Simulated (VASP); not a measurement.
# Si (a cell with a defect) in VASP: notebook

Si (a cell with a defect) is run at these levels: PBE; tasks: single point.

All numbers are computed with VASP 6.6.1; they aren't measurements. Logs are shortened: lines on timing, memory, paths and dates and some standing lists are left out, and cuts for length are marked.

## Step 1: The cell of the first run

The cell holds a defect, 15 atoms: a = 7.722 Å, b = 7.726 Å, c = 7.726 Å, α = 75.54°, β = 60.01°, γ = 60.01°.

## Step 2: Single point, PBE (atoms taken out, then relaxed in part)

INCAR reads:

```
PREC = Accurate ; ENCUT = 520
EDIFF = 1E-6 ; ISMEAR = 0
SIGMA = 0.05 ; LREAL = Auto
LASPH = True ; NELM = 60
ALGO = Normal ; ISIF = 2
LWAVE = False ; LCHARG = False
GGA = PE ; NBANDS = 43
```

KPOINTS reads:

```
Automatic mesh
0
Gamma
  4 4 4
```

POSCAR reads:

```
Si
1.0
    0.0000000000      0.0000000000      7.7220519843
    0.0000000000     -6.6915283344      3.8610259921
    6.6915283344      0.0000000000      3.8610259921
Si
15
Direct
    0.5000000000      0.8534177844      0.1465822156
    0.2549592337      0.3288317692      0.6711682308
    0.7450407663      0.3288317692      0.6711682308
    0.3380515791      0.6458554209      0.3541445791
    0.6619484209      0.6458554209      0.3541445791
    0.5000000000      0.1831591910      0.8168408090
    1.0000000000      0.1968468725      0.8031531275
    0.9239923311      0.3041528619      0.3141718285
    0.4576829785      0.3041528619      0.3141718285
    0.1399260994      0.8513865351      0.8687612662
    0.6890107446      0.8276014148      0.7943770959
    0.5423170215      0.6858281715      0.6958471381
    0.0760076689      0.6858281715      0.6958471381
    0.8600739006      0.1312387338      0.1486134649
    0.3109892554      0.2056229041      0.1723985852
```

Potentials or basis: VASP PAW PBE potentials, release 64 (Si).

The run is started by

```
> cat potpaw_PBE.64/Si/POTCAR > POTCAR
> mpirun -np 1 vasp_std > vasp.out
```

OUTCAR:

```text
PREC = Accurate
   ENCUT = 520
   EDIFF = 1E-6
   ISMEAR = 0
   LREAL = Auto
   LASPH = True
   NELM = 60
   ISIF = 2
   GGA = PE

 ion  position               nearest neighbor table
   1  0.500  0.853  0.147-   4 2.33   5 2.33  11 2.36  15 2.36   6 3.12
   2  0.255  0.329  0.671-   7 2.33   6 2.34  13 2.40   9 2.40   4 3.07
   3  0.745  0.329  0.671-   7 2.33   6 2.34   8 2.40  12 2.40   5 3.07
   4  0.338  0.646  0.354-   1 2.33   9 2.37  13 2.37   5 2.50   2 3.07
   5  0.662  0.646  0.354-   1 2.33  12 2.37   8 2.37   4 2.50   3 3.07
   6  0.500  0.183  0.817-   2 2.34   3 2.34  11 2.38  15 2.38   1 3.12
   7  0.000  0.197  0.803-   2 2.33   3 2.33  10 2.35  14 2.35
   8  0.924  0.304  0.314-  15 2.36   5 2.37   3 2.40  14 2.41
   9  0.458  0.304  0.314-  15 2.36   4 2.37   2 2.40  14 2.41
  10  0.140  0.851  0.869-   7 2.35  12 2.41  13 2.41  14 2.65
  11  0.689  0.828  0.794-  12 2.36  13 2.36   1 2.36   6 2.38
  12  0.542  0.686  0.696-  11 2.36   5 2.37   3 2.40  10 2.41
  13  0.076  0.686  0.696-  11 2.36   4 2.37   2 2.40  10 2.41
  14  0.860  0.131  0.149-   7 2.35   9 2.41   8 2.41  10 2.65
  15  0.311  0.206  0.172-   9 2.36   8 2.36   1 2.36   6 2.38

  LATTYP: Found a body centered tetragonal cell.
 ALAT       =     9.4632501235
 C/A-ratio  =     0.8160042146

  Lattice vectors:

 A1 = (   0.0000000000,  -6.6915283344,  -3.8610259922)
 A2 = (   0.0000000000,   6.6915283344,  -3.8610259921)
 A3 = (   6.6915283344,   0.0000000000,   3.8610259921)

Analysis of symmetry for initial positions (statically):
=====================================================================
 Subroutine PRICEL returns:
 Original cell was already a primitive cell.

 Routine SETGRP: Setting up the symmetry group for a
 body centered tetragonal supercell.

 Subroutine GETGRP returns: Found  4 space group operations
 (whereof  4 operations were pure point group operations)
 out of a pool of 16 trial point group operations.

The static configuration has the point symmetry C_2v.

Analysis of symmetry for dynamics (positions and initial velocities):
=====================================================================
 Subroutine PRICEL returns:
 Original cell was already a primitive cell.

 Routine SETGRP: Setting up the symmetry group for a
 body centered tetragonal supercell.
[... 137 lines left out ...]
   EMIN   =  10.00;   EMAX   =-10.00  energy-range for DOS
   EFERMI =   0.00;   METHOD = LEGACY
   ISMEAR =     0;   SIGMA  =   0.05  broadening in eV -4-tet -1-fermi 0-gaus
   EFERMI_NEDOS =   21; number of points for ismear=-14 and -15
   IALGO  =     38    algorithm
   IMIX   =      4    mixing-type and parameters
     AMIX     =   0.40;   BMIX     =  1.00
     AMIX_MAG =   1.60;   BMIX_MAG =  1.00
  volume/ion in A,a.u.               =      23.05       155.56
  Fermi-wavevector in a.u.,A,eV,Ry     =   0.913126  1.725558 11.344530  0.833799
  Thomas-Fermi vector in A             =   2.037602
   LORBIT       =      0    0 simple, 1 ext, 2 COOP (PROOUT), +10 PAW based schemes
   GGA     = PE    functional components
   LHFCALC =     F    Hartree Fock is set to
   AEXX    =    0.0000 exact exchange contribution
   IVDW    =     0    specifies the selected vdW correction
   LEPSILON=     F    determine dielectric tensor
   LRPA    =     F    only Hartree local field effects (RPA)
 non-spin polarized calculation
 Gauss-broadening in eV      SIGMA  =   0.05
  energy-cutoff  :      520.00
  volume of cell :      345.77
 maximum number of plane-waves:      9343
 NGX is ok and might be reduce to    60
   NGX = 29   NGY = 29   NGZ = 29

 number of electron      59.9999999 magnetization

 Free energy of the ion-electron system (eV)
  ---------------------------------------------------
  ext. energy  EPLUGINS =         0.00000000
  ---------------------------------------------------
  free energy    TOTEN  =       -77.27986193 eV

  energy without entropy =      -77.27986192  energy(sigma->0) =      -77.27986193

 E-fermi :   4.6149     XC(G=0):  -8.7170

 val. band max:        4.4267067291   @ k =   0.2500   0.0000   0.0000
 cond. band min:       4.7985177093   @ k =   0.0000   0.5000   0.0000
 fundamental gap:      0.3718109802
 Fermi energy:         4.6148602245

 k-point     1 :       0.0000    0.0000    0.0000
  band No.  band energies     occupation
      1      -7.2875      2.00000
      2      -5.4255      2.00000
      3      -5.1789      2.00000
      4      -5.0867      2.00000
      5      -5.0674      2.00000
      6      -4.4776      2.00000
[... 799 lines left out ...]
     41       8.2681      0.00000
     42       8.3946      0.00000
 [bands above 42 left out]

------------------------ aborting loop because EDIFF is reached ----------------------------------------

  FORCE on cell =-STRESS in cart. coord.  units (eV):
  Direction    XX          YY          ZZ          XY          YZ          ZX
  --------------------------------------------------------------------------------------
  -------------------------------------------------------------------------------------
  Total       -3.2008748     -3.2008748     -0.7578618      7.1939922     -0.0000000      0.0000000
  in kB      -14.8318697    -14.8318697     -3.5116988     33.3347486     -0.0000000      0.0000000
  external PRESSURE =     -11.0584794 kB  Pullay stress =       0.0000000 kB

 VOLUME and BASIS-vectors are now :
 -----------------------------------------------------------------------------
  energy-cutoff  :      520.00
  volume of cell :      345.77
      direct lattice vectors                 reciprocal lattice vectors
     0.000000000  0.000000000  7.722051984    -0.074721345  0.074721345  0.129499258
     0.000000000 -6.691528334  3.861025992     0.000000000 -0.149442691  0.000000000
     6.691528334  0.000000000  3.861025992     0.149442691  0.000000000  0.000000000

 POSITION                                       TOTAL-FORCE (eV/Angst)
 -----------------------------------------------------------------------------------
      0.98086     -5.71067      7.72205         0.008116      0.008116      0.000000
      4.49114     -2.20039      5.82983         0.003523      0.003523     -0.004496
      4.49114     -2.20039      9.61427         0.003523      0.003523      0.004496
      2.36977     -4.32176      6.47148        -0.005814     -0.005814      0.003941
      2.36977     -4.32176      8.97263        -0.005814     -0.005814     -0.003941
      5.46591     -1.22561      7.72205        -0.006537     -0.006537      0.000000
      5.37432     -1.31721      3.86103        -0.001934     -0.001934      0.000000
      2.10229     -2.03525      9.52248         0.002991      0.004660      0.001355
      2.10229     -2.03525      5.92162         0.002991      0.004660     -0.001355
      5.81334     -5.69708      7.72205        -0.009526     -0.000730      0.000000
      5.31560     -5.53792     11.58308         0.000720     -0.000832     -0.000000
      4.65628     -4.58924      9.52248         0.004660      0.002991      0.001355
      4.65628     -4.58924      5.92162         0.004660      0.002991     -0.001355
      0.99445     -0.87819      7.72205        -0.000730     -0.009526     -0.000000
      1.15361     -1.37593      3.86103        -0.000832      0.000720      0.000000
 -----------------------------------------------------------------------------------
    total drift:                                0.001052      0.001051     -0.000000

  FREE ENERGIE OF THE ION-ELECTRON SYSTEM (eV)
  ---------------------------------------------------
  free  energy   TOTEN  =       -77.2798619267 eV

  energy  without entropy=      -77.2798619243  energy(sigma->0) =      -77.27986193
```

stdout:

```text
POSCAR found type information on POSCAR Si
 POSCAR found :  1 types and      15 ions
 scaLAPACK will be used
 LDA part: xc-table for (Slater+PW92), standard interpolation
 POSCAR, INCAR and KPOINTS ok, starting setup
 FFT: planning ... GRIDC
 FFT: planning ... GRID_SOFT
 FFT: planning ... GRID
 WAVECAR not read
 entering main loop
```

It took 16 min on 1 thread of Intel Xeon 8259CL, shared host; peak memory 0.53 GiB.

What came out:

```yaml
Free_energy: -77.2799 eV
Pressure: -1.1 GPa
Largest_force: 0.011 eV/Å
Band_gap_on_the_k_mesh: 0.37 eV
```

Forces on the atoms (eV/Å):
```
Si   0.008  0.008  0.000
Si   0.004  0.004 -0.004
Si   0.004  0.004  0.004
Si  -0.006 -0.006  0.004
Si  -0.006 -0.006 -0.004
Si  -0.007 -0.007  0.000
Si  -0.002 -0.002  0.000
Si   0.003  0.005  0.001
Si   0.003  0.005 -0.001
Si  -0.010 -0.001  0.000
Si   0.001 -0.001  0.000
Si   0.005  0.003  0.001
Si   0.005  0.003 -0.001
Si  -0.001 -0.010  0.000
Si  -0.001  0.001  0.000
```

Stress tensor (GPa, compression positive):
```
-1.48  3.33  0.00
 3.33 -1.48  0.00
 0.00  0.00 -0.35
```

Caveat: the cell differs from its parent crystal (atoms taken out, then relaxed in part); semilocal functionals underestimate gaps, and a narrow one can read as zero.

## Step 3: Single point, PBE (atoms taken out, then relaxed in part)

INCAR reads:

```
SYSTEM = Si
PREC = Accurate ; ENCUT = 520
EDIFF = 1E-7 ; ISMEAR = 0
SIGMA = 0.05 ; LREAL = Auto
LASPH = .True. ; NELM = 100
ALGO = Normal ; ISIF = 2
LWAVE = .False. ; LCHARG = .False.
GGA = PE ; NBANDS = 43
```

KPOINTS reads:

```
Automatic mesh
0
Gamma
  4 4 4
  0 0 0
```

POSCAR reads:

```
Si
1.0
    0.0000000000      0.0000000000      7.7220519843
    0.0000000000     -6.6915283344      3.8610259921
    6.6915283344      0.0000000000      3.8610259921
Si
15
Direct
    0.4119484143      0.8541445926      0.1458554074
    0.2500000000      0.3168407804      0.6831592196
    0.7500000000      0.3031531674      0.6968468326
    0.2500000000      0.6465821682      0.3534178318
    1.0880515857      0.8541445926      0.1458554074
    0.4950407969      0.1711682336      0.8288317664
    1.0049592031      0.1711682336      0.8288317664
    0.8899260997      0.3687613020      0.3513864985
    0.4390107392      0.2943770755      0.3276014461
    0.2076829852      0.8141718198      0.8041528617
    0.6739923333      0.8141718198      0.8041528617
    0.6100739003      0.6486135015      0.6312386980
    0.0609892608      0.6723985539      0.7056229245
    0.8260076667      0.1958471383      0.1858281802
    0.2923170148      0.1958471383      0.1858281802
```

Potentials or basis: VASP PAW PBE potentials, release 64 (Si).

The run is started by

```
> cat potpaw_PBE.64/Si/POTCAR > POTCAR
> mpirun -np 1 vasp_std > vasp.out
```

Run time: 19 min. Hardware: 1 thread of Intel Xeon 8259CL, shared host; peak memory 0.54 GiB.

It converged, with:

```
Free energy            : -77.2799 eV
Pressure               : -1.1 GPa
Largest force          : 0.011 eV/Å
Band gap on the k mesh : 0.37 eV
```

Forces on the atoms (eV/Å):
```
Si   0.006  0.006 -0.004
Si   0.007  0.007  0.000
Si   0.002  0.002  0.000
Si  -0.008 -0.008  0.000
Si   0.006  0.006  0.004
Si  -0.004 -0.004  0.004
Si  -0.004 -0.004 -0.004
Si   0.001  0.009  0.000
Si   0.001 -0.001  0.000
Si  -0.005 -0.003 -0.001
Si  -0.005 -0.003  0.001
Si   0.009  0.001  0.000
Si  -0.001  0.001  0.000
Si  -0.003 -0.005 -0.001
Si  -0.003 -0.005  0.001
```

Stress tensor (GPa, compression positive):
```
-1.48  3.33  0.00
 3.33 -1.48  0.00
 0.00  0.00 -0.35
```

Levels at points of the mesh, in eV from the valence-band top:
| k point | band 28 | band 29 | band 30 | band 31 | band 32 | band 33 |
| --- | --- | --- | --- | --- | --- | --- |
| (0.00, 0.00, 0.00) | -0.48 | -0.17 | -0.06 | 0.43 | 1.03 | 1.44 |
| (0.50, 0.00, 0.00) | -0.85 | -0.77 | -0.43 | 0.77 | 1.16 | 1.56 |
| (0.50, 0.50, 0.00) | -0.93 | -0.86 | -0.57 | 0.88 | 1.25 | 1.52 |
| (0.00, 0.50, 0.00) | -0.79 | -0.69 | -0.67 | 0.37 | 1.31 | 1.39 |
| (0.00, 0.50, 0.50) | -1.36 | -1.20 | -0.88 | 0.97 | 1.06 | 1.58 |

Caveat: the cell differs from its parent crystal (atoms taken out, then relaxed in part); semilocal functionals underestimate gaps, and a narrow one can read as zero.
